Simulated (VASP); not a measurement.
# A VASP study of B2O3 (PBEsol + D3(BJ)): structure first, properties next, part 3 of 7

Wanted: the relaxed cell of B2O3 and its properties. The start is a cell from a database of measured crystal structures.

VASP 6.6.1; PBEsol with D3(BJ); plane waves and PAW (B, O).

So far, gap on the k-mesh (eV): step 2 (full relaxation (PBEsol + D3(BJ))) 6.39; step 3 (second relaxation) 6.39.

**5. Bands along the symmetry lines (PBEsol + D3(BJ))**

Levels along the symmetry lines show where the bands peak and cross; KPOINTS_OPT computes them in the converged potential.

INCAR

```
SYSTEM = B2O3
PREC = Accurate
ENCUT = 520
EDIFF = 1E-06
NELM = 100
ISMEAR = 0
SIGMA = 0.05
LREAL = .FALSE.
ALGO = Normal
GGA = PS
IVDW = 12
NBANDS = 70
LORBIT = 11
LWAVE = .FALSE.
LCHARG = .FALSE.
KPAR = 8
```

POSCAR

```
B2O3
1.0
    4.3255551145      0.0000000000      0.0000000000
   -2.1627775572      3.7460406146      0.0000000000
    0.0000000000      0.0000000000      8.1818694140
B O
6 9
Direct
    0.3963102903      0.2396948250      0.2261794203
    0.7603051750      0.1566154653      0.5595127536
    0.8433845347      0.6036897097      0.8928460870
    0.2396948250      0.3963102903      0.7738205797
    0.1566154653      0.7603051750      0.4404872464
    0.6036897097      0.8433845347      0.1071539130
    0.6009926312      0.1586110921      0.1257087708
    0.8413889079      0.4423815392      0.4590421041
    0.5576184608      0.3990073688      0.7923754375
    0.1586110921      0.6009926312      0.8742912292
    0.4423815392      0.8413889079      0.5409578959
    0.3990073688      0.5576184608      0.2076245625
    0.1504456449      0.0000000000      0.3333333333
    0.0000000000      0.1504456449      0.6666666667
    0.8495543551      0.8495543551      0.0000000000
```

KPOINTS

```
Automatic mesh
0
Gamma
6 6 3
0 0 0
```

KPOINTS_OPT

```
Line mode
12
Line-mode
Reciprocal
  0.00000000   0.00000000   0.00000000 GAMMA
  0.50000000   0.00000000   0.00000000 M

  0.50000000   0.00000000   0.00000000 M
  0.33333333   0.33333333   0.00000000 K

  0.33333333   0.33333333   0.00000000 K
  0.00000000   0.00000000   0.00000000 GAMMA

  0.00000000   0.00000000   0.00000000 GAMMA
  0.00000000   0.00000000   0.50000000 A

  0.00000000   0.00000000   0.50000000 A
  0.50000000   0.00000000   0.50000000 L

  0.50000000   0.00000000   0.50000000 L
  0.33333333   0.33333333   0.50000000 H

  0.33333333   0.33333333   0.50000000 H
  0.00000000   0.00000000   0.50000000 A

  0.50000000   0.00000000   0.50000000 L
  0.50000000   0.00000000   0.00000000 M

  0.33333333   0.33333333   0.00000000 K
  0.33333333   0.33333333   0.50000000 H
```

PAW data sets: B and O (PBE family, release 64).

The run is started by

```
> mpirun -np 8 vasp_std
```

Log:

```text
[... set-up lines as in an earlier step ...]
 entering main loop
       N       E                     dE             d eps       ncg     rms          rms(c)
DAV:   1     0.321929466904E+03    0.32193E+03   -0.38002E+04  2380   0.989E+02
DAV:   2    -0.115567124820E+03   -0.43750E+03   -0.42236E+03  2842   0.266E+02
DAV:   3    -0.134401453963E+03   -0.18834E+02   -0.18679E+02  2880   0.502E+01
DAV:   4    -0.134525790399E+03   -0.12434E+00   -0.12428E+00  2786   0.442E+00
DAV:   5    -0.134526577363E+03   -0.78696E-03   -0.78695E-03  2786   0.330E-01    0.207E+01
DAV:   6    -0.125578709669E+03    0.89479E+01   -0.17140E+01  2666   0.177E+01    0.789E+00
DAV:   7    -0.125281240264E+03    0.29747E+00   -0.72906E-01  2832   0.332E+00    0.475E+00
DAV:   8    -0.125172528441E+03    0.10871E+00   -0.31245E-01  2772   0.230E+00    0.617E-01
DAV:   9    -0.125164260876E+03    0.82676E-02   -0.19876E-02  2608   0.637E-01    0.208E-01
DAV:  10    -0.125164923833E+03   -0.66296E-03   -0.33713E-03  2694   0.203E-01    0.667E-02
DAV:  11    -0.125165077062E+03   -0.15323E-03   -0.18548E-04  2820   0.655E-02    0.174E-02
DAV:  12    -0.125165090802E+03   -0.13740E-04   -0.20787E-05  2656   0.173E-02    0.732E-03
DAV:  13    -0.125165095463E+03   -0.46610E-05   -0.51856E-06  2618   0.914E-03    0.152E-03
DAV:  14    -0.125165095619E+03   -0.15588E-06   -0.26915E-07  2056   0.292E-03
   1 F= -.12632720E+03 E0= -.12632720E+03  d E =-.620620E-16
 Start KPOINTS_OPT (optional k-point list driver)
k-point batch [1-17\108]
       N       E                     dE             ncg
DAV:   1    -0.950120586069E+03   -0.22814E+05     2380
DAV:   2    -0.796259704911E+04   -0.70125E+04     2838
DAV:   3    -0.827133565207E+04   -0.30874E+03     2888
DAV:   4    -0.827335464883E+04   -0.20190E+01     2816
DAV:   5    -0.827336686141E+04   -0.12213E-01     2728
DAV:   6    -0.827336696356E+04   -0.10215E-03     2856
DAV:   7    -0.827336696457E+04   -0.10030E-05     2334
DAV:   8    -0.827336696459E+04   -0.26281E-07     2176
[...]
k-point batch [103-108\108]
       N       E                     dE             ncg
DAV:   1     0.235616177830E+05   -0.13842E+05      840
DAV:   2     0.210735159235E+05   -0.24881E+04      998
DAV:   3     0.209658141417E+05   -0.10770E+03     1040
DAV:   4     0.209651142861E+05   -0.69986E+00      984
DAV:   5     0.209651102011E+05   -0.40850E-02      998
DAV:   6     0.209651101682E+05   -0.32906E-04     1008
DAV:   7     0.209651101679E+05   -0.30004E-06      832
```

The job ended after 46 s (8 MPI ranks of Intel Xeon 6975P-C (Granite Rapids), shared host; peak memory 3.4 GiB).

From OUTCAR (step 5):

```text
   k-points           NKPTS =     17   k-points in BZ     NKDIM =     17   number of bands    NBANDS=     70

   NELECT =      72.0000    total number of electrons

 E-fermi :   0.6020

 k-point     1 :       0.0000    0.0000    0.0000
  band No.  band energies     occupation
    ...
     32      -0.4365      2.00000
     33      -0.2406      2.00000
     34      -0.2406      2.00000
     35       0.0619      2.00000
     36       0.0677      2.00000
     37       6.8444      0.00000
     38       7.0515      0.00000
     39       7.0515      0.00000
     40       7.8427      0.00000
     41      10.2059      0.00000
    ...

 Edisp (eV)   -1.16210

  Total       0.02701     0.02701    -0.05761     0.00000     0.00000     0.00000
  in kB       0.32636     0.32636    -0.69625     0.00000     0.00000     0.00000
  external pressure =       -0.01 kB  Pullay stress =        0.00 kB

 POSITION                                       TOTAL-FORCE (eV/Angst)
 -----------------------------------------------------------------------------------
      1.19586      0.89791      1.85057        -0.006045     -0.004384     -0.005614
      2.95002      0.58669      4.57786         0.006819     -0.003043     -0.005614
      2.34246      2.26145      7.30515        -0.000774      0.007427     -0.005614
      0.17968      1.48459      6.33130        -0.000774     -0.007427      0.005614
     -0.96692      2.84813      3.60401        -0.006045      0.004384      0.005614
      0.78724      3.15935      0.87672         0.006819      0.003043      0.005614
      2.25659      0.59416      1.02853        -0.000707      0.004379     -0.004466
      2.68270      1.65718      3.75582        -0.003439     -0.002801     -0.004466
      1.54905      1.49470      6.48311         0.004145     -0.001577     -0.004466
     -0.61373      2.25134      7.15334         0.004145      0.001577      0.004466
      0.09381      3.15188      4.42605        -0.000707     -0.004379      0.004466
      0.51992      2.08886      1.69876        -0.003439      0.002801      0.004466
      0.65076      0.00000      2.72729        -0.008925     -0.000000      0.000000
     -0.32538      0.56358      5.45458         0.004463     -0.007730      0.000000
      1.83740      3.18247      0.00000         0.004463      0.007730      0.000000
 -----------------------------------------------------------------------------------
    total drift:                               -0.000004     -0.000003      0.000002

  FREE ENERGIE OF THE ION-ELECTRON SYSTEM (eV)
  ---------------------------------------------------
  free  energy   TOTEN  =      -126.3271972745 eV

  energy  without entropy=     -126.3271972745  energy(sigma->0) =     -126.32719727

[... 8 parts as in an earlier step ...]

[... 8 further parts left out ...]
```

Numbers from this step:

* bands: 70
* Fermi energy: 0.602 eV
* pressure: -0.001451 GPa
* least gap on mesh and path: 6.364 eV
* least direct gap on mesh and path: 6.626 eV
* valence top at k: 0.2424, 0.2424, 0.5
* conduction bottom at k: 0, 0, 0.4545
* least direct gap at k: 0.2727, 0, 0.5

The electronic bands at the labelled points (eV, zero at the valence-band top; v1 is the highest filled band, c1 the lowest empty one):

| point | v4 | v3 | v2 | v1 | c1 | c2 | c3 | c4 |
| --- | --- | --- | --- | --- | --- | --- | --- | --- |
| Γ | -0.56 | -0.56 | -0.26 | -0.25 | 6.52 | 6.73 | 6.73 | 7.52 |
| 0.45 of the way | -0.55 | -0.49 | -0.19 | -0.13 | 6.64 | 7.10 | 7.30 | 8.38 |
| M | -0.25 | -0.23 | -0.13 | -0.06 | 6.77 | 7.86 | 8.28 | 8.76 |
| 0.45 of the way | -0.32 | -0.18 | -0.15 | -0.05 | 6.92 | 7.67 | 8.50 | 8.66 |
| K | -0.37 | -0.14 | -0.14 | -0.13 | 7.32 | 7.32 | 8.56 | 8.77 |
| 0.45 of the way | -0.46 | -0.35 | -0.10 | -0.10 | 6.80 | 7.21 | 7.79 | 8.97 |
| Γ | -0.56 | -0.56 | -0.26 | -0.25 | 6.52 | 6.73 | 6.73 | 7.52 |
| 0.55 of the way | -0.59 | -0.37 | -0.34 | -0.27 | 6.42 | 6.45 | 7.11 | 7.84 |
| A | -0.52 | -0.52 | -0.27 | -0.27 | 6.37 | 6.37 | 7.25 | 8.51 |
| 0.55 of the way | -0.39 | -0.28 | -0.18 | -0.07 | 6.55 | 7.03 | 7.86 | 9.23 |
| L | -0.24 | -0.15 | -0.07 | -0.04 | 6.70 | 7.91 | 8.52 | 8.58 |
| 0.45 of the way | -0.38 | -0.20 | -0.10 | -0.03 | 6.82 | 7.85 | 8.37 | 8.79 |
| H | -0.42 | -0.37 | -0.08 | -0.08 | 7.00 | 8.01 | 8.01 | 9.22 |
| 0.55 of the way | -0.41 | -0.33 | -0.15 | -0.09 | 6.59 | 6.93 | 7.84 | 9.19 |
| A | -0.52 | -0.52 | -0.27 | -0.27 | 6.37 | 6.37 | 7.25 | 8.51 |
| jump to L | -0.24 | -0.15 | -0.07 | -0.04 | 6.70 | 7.91 | 8.52 | 8.58 |
| 0.45 of the way | -0.23 | -0.20 | -0.10 | -0.04 | 6.73 | 7.89 | 8.38 | 8.70 |
| M | -0.25 | -0.23 | -0.13 | -0.06 | 6.77 | 7.86 | 8.28 | 8.76 |
| jump to K | -0.37 | -0.14 | -0.14 | -0.13 | 7.32 | 7.32 | 8.56 | 8.77 |
| 0.45 of the way | -0.38 | -0.30 | -0.14 | -0.05 | 7.10 | 7.62 | 8.37 | 8.94 |
| H | -0.42 | -0.37 | -0.08 | -0.08 | 7.00 | 8.01 | 8.01 | 9.22 |

Of the projections kept (B, O), the largest for each band there; the rest of the weight can lie on other orbitals:

| point | v4 | v3 | v2 | v1 | c1 | c2 | c3 | c4 |
| --- | --- | --- | --- | --- | --- | --- | --- | --- |
| Γ | O 0.94 | O 0.94 | O 0.99 | O 0.99 | B 0.72 | B 0.81 | B 0.81 | O 0.81 |
| M | O 0.95 | O 0.95 | O 0.96 | O 0.97 | B 0.88 | B 0.66 | B 0.67 | B 0.62 |
| K | O 0.95 | O 0.96 | O 0.96 | O 0.97 | B 0.76 | B 0.76 | B 0.67 | B 0.59 |
| Γ | O 0.94 | O 0.94 | O 0.99 | O 0.99 | B 0.72 | B 0.81 | B 0.81 | O 0.81 |
| A | O 0.99 | O 0.99 | O 0.96 | O 0.96 | B 0.80 | B 0.80 | B 0.75 | O 0.84 |
| L | O 0.99 | O 0.97 | O 0.97 | O 0.95 | B 0.88 | B 0.66 | B 0.65 | B 0.62 |

The path lowers the gap by 0.03 eV against the mesh alone, so a band edge lies off the mesh.

The path shows an indirect gap of 6.36 eV (valence top between H and A, conduction bottom between Γ and A). The least direct gap is 6.63 eV.

**6. Total and projected DOS (PBEsol + D3(BJ))**

Here the states are counted by energy and projected on the atoms. The mesh is finer than in the run before.

INCAR, as its differences from that of step 5:

```diff
@@ -5,3 +5,3 @@
 NELM = 100
-ISMEAR = 0
+ISMEAR = -5
 SIGMA = 0.05
@@ -16 +16,2 @@
 KPAR = 8
+NEDOS = 2001
```

POSCAR is that of step 5.

KPOINTS

```
Automatic mesh
0
Gamma
9 9 4
0 0 0
```

The run is started by

```
> mpirun -np 8 vasp_std
```

Log:

```text
[... set-up lines as in an earlier step ...]
 entering main loop
       N       E                     dE             d eps       ncg     rms          rms(c)
DAV:   1     0.319888562779E+03    0.31989E+03   -0.37888E+04  6020   0.988E+02
DAV:   2    -0.115747081802E+03   -0.43564E+03   -0.42070E+03  7204   0.266E+02
DAV:   3    -0.134402148620E+03   -0.18655E+02   -0.18502E+02  7272   0.500E+01
DAV:   4    -0.134525674854E+03   -0.12353E+00   -0.12347E+00  7076   0.441E+00
DAV:   5    -0.134526462252E+03   -0.78740E-03   -0.78738E-03  7052   0.330E-01    0.207E+01
DAV:   6    -0.125578275585E+03    0.89482E+01   -0.17133E+01  6774   0.177E+01    0.789E+00
DAV:   7    -0.125281138435E+03    0.29714E+00   -0.73236E-01  7128   0.333E+00    0.475E+00
DAV:   8    -0.125172466184E+03    0.10867E+00   -0.31277E-01  7032   0.230E+00    0.619E-01
DAV:   9    -0.125164140314E+03    0.83259E-02   -0.19983E-02  6632   0.638E-01    0.208E-01
DAV:  10    -0.125164802896E+03   -0.66258E-03   -0.33829E-03  6856   0.204E-01    0.667E-02
DAV:  11    -0.125164956505E+03   -0.15361E-03   -0.18551E-04  7098   0.653E-02    0.174E-02
DAV:  12    -0.125164970429E+03   -0.13924E-04   -0.20930E-05  6666   0.173E-02    0.723E-03
DAV:  13    -0.125164974889E+03   -0.44597E-05   -0.50062E-06  6642   0.901E-03    0.151E-03
DAV:  14    -0.125164975042E+03   -0.15373E-06   -0.26762E-07  5250   0.288E-03
   1 F= -.12632708E+03 E0= -.12632708E+03  d E =0.000000E+00
```

Elapsed: 26 s, on 8 MPI ranks; peak memory 3.5 GiB; 3.3 min of CPU time.

From OUTCAR (step 6):

```text
   k-points           NKPTS =     43   k-points in BZ     NKDIM =     43   number of bands    NBANDS=     70

   NELECT =      72.0000    total number of electrons

 E-fermi :   0.3314

 k-point     2 :       0.1111   -0.0000    0.0000
  band No.  band energies     occupation
    ...
     32      -0.3741      2.00000
     33      -0.3557      2.00000
     34      -0.2714      2.00000
     35       0.0840      2.00000
     36       0.0981      2.00000
     37       6.8834      0.00000
     38       7.1336      0.00000
     39       7.2083      0.00000
     40       8.0677      0.00000
     41      10.1008      0.00000
    ...

 Edisp (eV)   -1.16210

  Total       0.02783     0.02783    -0.05663     0.00000     0.00000     0.00000
  in kB       0.33628     0.33628    -0.68437     0.00000     0.00000     0.00000
  external pressure =       -0.00 kB  Pullay stress =        0.00 kB

 POSITION                                       TOTAL-FORCE (eV/Angst)
 -----------------------------------------------------------------------------------
      1.19586      0.89791      1.85057        -0.006045     -0.004370     -0.005625
      2.95002      0.58669      4.57786         0.006807     -0.003050     -0.005625
      2.34246      2.26145      7.30515        -0.000762      0.007420     -0.005625
      0.17968      1.48459      6.33130        -0.000762     -0.007420      0.005625
     -0.96692      2.84813      3.60401        -0.006045      0.004370      0.005625
      0.78724      3.15935      0.87672         0.006807      0.003050      0.005625
      2.25659      0.59416      1.02853        -0.000715      0.004377     -0.004459
      2.68270      1.65718      3.75582        -0.003433     -0.002807     -0.004459
      1.54905      1.49470      6.48311         0.004148     -0.001569     -0.004459
     -0.61373      2.25134      7.15334         0.004148      0.001569      0.004459
      0.09381      3.15188      4.42605        -0.000715     -0.004377      0.004459
      0.51992      2.08886      1.69876        -0.003433      0.002807      0.004459
      0.65076      0.00000      2.72729        -0.008924     -0.000000     -0.000000
     -0.32538      0.56358      5.45458         0.004462     -0.007728     -0.000000
      1.83740      3.18247      0.00000         0.004462      0.007728     -0.000000
 -----------------------------------------------------------------------------------
    total drift:                               -0.000004     -0.000003      0.000002

  FREE ENERGIE OF THE ION-ELECTRON SYSTEM (eV)
  ---------------------------------------------------
  free  energy   TOTEN  =      -126.3270766977 eV

  energy  without entropy=     -126.3270766977  energy(sigma->0) =     -126.32707670

[... 10 parts as in an earlier step ...]

[... 6 further parts left out ...]
```

Numbers from this step:

- irreducible k-points: 43
- free energy (TOTEN): -126.3271 eV
- Fermi energy: 0.3314 eV
- pressure: -3.94e-4 GPa
- valence top at k: 0.3333, 0.1111, 0.5
- conduction bottom at k: 0, 0, 0.5
- least direct gap at k: 0.2222, 0, 0.5
- gap on the k-mesh: 6.372 eV
- least direct gap on the k-mesh: 6.628 eV

The density of states has structure finer than the step of the table below, so its rows give means over 0.5 eV, whole bins alone (the curve runs from -12.0 to 10.1 eV). Peaks (eV: height): total -6.22: 15.0, -0.57: 16.6, -0.38: 19.5, -0.11: 20.9; O p -6.22: 8.64, -0.94: 10.2, -0.38: 14.2, -0.11: 15.5; B p -7.70: 2.67, -6.22: 4.56, -5.75: 2.94, 6.74: 3.38; O s -3.07: 0.493, -2.70: 0.367, 9.34: 0.400, 9.80: 0.415; B s -8.53: 4.99, -8.16: 3.18, -7.70: 2.52, -7.05: 1.61.

States under -12.0 eV and over 10.1 eV are left out. The density of states by energy, zero at the valence-band top; means over each step; values in states/eV/cell:

| energy (eV) | total | O p | B p | O s | B s |
| --- | --- | --- | --- | --- | --- |
| -9.0 | 0 | 0 | 0 | 0 | 0 |
| -8.5 | 4.53 | 2.33 | 0.281 | 0.0500 | 1.60 |
| -8.0 | 4.78 | 2.52 | 0.703 | 0.0839 | 1.21 |
| -7.5 | 3.16 | 1.72 | 0.648 | 0.0490 | 0.589 |
| -7.0 | 4.03 | 2.22 | 0.955 | 0.0635 | 0.555 |
| -6.5 | 5.24 | 2.98 | 1.51 | 0.0751 | 0.359 |
| -6.0 | 5.20 | 2.97 | 1.58 | 0.0595 | 0.153 |
| -5.5 | 5.05 | 2.94 | 1.44 | 0.0755 | 0.195 |
| -5.0 | 4.18 | 2.49 | 1.17 | 0.0618 | 0.199 |
| -4.5 | 3.76 | 1.77 | 0.575 | 0.0862 | 0.0534 |
| -4.0 | 3.63 | 1.82 | 0.560 | 0.0508 | 0.0208 |
| -3.5 | 3.48 | 1.81 | 0.506 | 0.0517 | 0.0453 |
| -3.0 | 6.83 | 3.76 | 0.801 | 0.218 | 0.121 |
| -2.5 | 5.84 | 3.29 | 0.579 | 0.183 | 0.0835 |
| -2.0 | 4.77 | 2.84 | 0.418 | 0.126 | 0.0475 |
| -1.5 | 8.87 | 5.72 | 0.536 | 0.219 | 0.120 |
| -1.0 | 10.8 | 7.38 | 0.474 | 0.167 | 0.114 |
| -0.5 | 14.9 | 10.7 | 0.424 | 0.142 | 0.0889 |
| 0.0 | 9.22 | 6.86 | 0.175 | 0.0649 | 0.0336 |
| 0.5 | 0 | 0 | 0 | 0 | 0 |
| 1.0 | 0 | 0 | 0 | 0 | 0 |
| 1.5 | 0 | 0 | 0 | 0 | 0 |
| 2.0 | 0 | 0 | 0 | 0 | 0 |
| 2.5 | 0 | 0 | 0 | 0 | 0 |
| 3.0 | 0 | 0 | 0 | 0 | 0 |
| 3.5 | 0 | 0 | 0 | 0 | 0 |
| 4.0 | 0 | 0 | 0 | 0 | 0 |
| 4.5 | 0 | 0 | 0 | 0 | 0 |
| 5.0 | 0 | 0 | 0 | 0 | 0 |
| 5.5 | 0 | 0 | 0 | 0 | 0 |
| 6.0 | 0 | 0 | 0 | 0 | 0 |
| 6.5 | 2.50 | 0.256 | 1.23 | 0.0310 | 0.0132 |
| 7.0 | 3.23 | 0.374 | 1.55 | 0.0319 | 0.0167 |
| 7.5 | 3.01 | 0.488 | 1.32 | 0.0350 | 0.0182 |
| 8.0 | 1.92 | 0.334 | 0.682 | 0.0796 | 0.0257 |
| 8.5 | 2.89 | 0.549 | 0.933 | 0.142 | 0.0434 |
| 9.0 | 3.56 | 0.761 | 0.960 | 0.215 | 0.0636 |
| 9.5 | 4.23 | 1.02 | 1.10 | 0.224 | 0.0814 |

The gap on this mesh is 6.37 eV. In the top eV of the valence band the largest shares in the PAW spheres are O p 72 %; in the lowest eV of the conduction band, B p 48 % and O p 11 %. The rest lies in smaller channels or between the spheres.

[end of part 3 of 7]

[Lines on the potential files, build, host, timing and source positions are cut from VASP's logs without a mark.]

[Logs are printed without paths, hosts, clocks, repeated set-up lines and the standing remarks that a program may print on its own settings, such as how far it seeks lower states.]

[Hosts, paths, dates, database ids (printed as entryN), source tags and the programs' standing remarks are cut or masked in the printed files.]

[A measured line is paired with the nearest computed mode of its activity, which favours agreement.]

[In band tables of VASP the shares of atoms and orbitals are scaled to a sum of 1 inside the atoms' spheres.]
